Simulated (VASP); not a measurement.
ScGa3: relaxation of cell and atoms with PBEsol

The system is ScGa3.

```xyz
4
Lattice="4.0486 0.0000 0.0000 0.0000 4.0486 0.0000 0.0000 0.0000 4.0486" Properties=species:S:1:pos:R:3 pbc="T T T"
Sc    0.0000    0.0000    0.0000
Ga    0.0000    2.0243    2.0243
Ga    2.0243    0.0000    2.0243
Ga    2.0243    2.0243    0.0000
```

| Quantity | Value |
| --- | --- |
| Program | VASP 6.6.1 |
| Task | relaxation of cell and atoms |
| Functional | PBEsol |
| Potentials or basis | VASP PAW PBE potentials, release 64 (Sc_sv, Ga_d) |
| Cutoff | 520 eV |
| k mesh | 14 × 14 × 14 |
| Occupations | gaussian, width 0.1 eV |
| Spin | no spin polarisation |
| Further INCAR settings | ALGO = Normal; EDIFF = 1e-07; IBRION = 2; EDIFFG = -0.002; NSW = 80; ISIF = 3 |

The pressure after relaxing is 0.0 GPa and the band gap on the k mesh is none (metal or under the smearing width).

Final structure:
```yaml
crystal:
  lattice:
    - [4.04860, 0.00000, 0.00000]
    - [0.00000, 4.04860, 0.00000]
    - [0.00000, 0.00000, 4.04860]
  atoms:
    - { symbol: Sc, position: [0.00000, 0.00000, 0.00000] }
    - { symbol: Ga, position: [0.00000, 0.50000, 0.50000] }
    - { symbol: Ga, position: [0.50000, 0.00000, 0.50000] }
    - { symbol: Ga, position: [0.50000, 0.50000, 0.00000] }
```

Levels at points of the mesh, in eV from the Fermi level:
```tsv
k point	band 22	band 23	band 24	band 25	band 26	band 27	band 28	band 29
(0.00, 0.00, 0.00)	-3.22	-2.06	-2.06	-2.06	1.76	1.76	1.76	3.06
(0.50, 0.00, 0.00)	-1.78	-1.78	-1.30	-1.15	1.47	1.47	1.87	1.94
(0.50, 0.50, 0.00)	-6.61	-4.53	-0.51	-0.51	1.37	1.99	2.32	2.33
(0.50, 0.50, 0.50)	-5.76	-4.73	-3.18	-3.18	-3.18	2.41	2.60	2.60
```

Wall time 120 s on 1 thread of Intel(R) Xeon(R) Platinum 8488C (Sapphire Rapids), on a shared host, peak memory 0.32 GiB.

Caveat: the relaxation stopped at its first step, so nothing moved; the PAW data sets were made with another functional, which shifts forces and pressure a little.
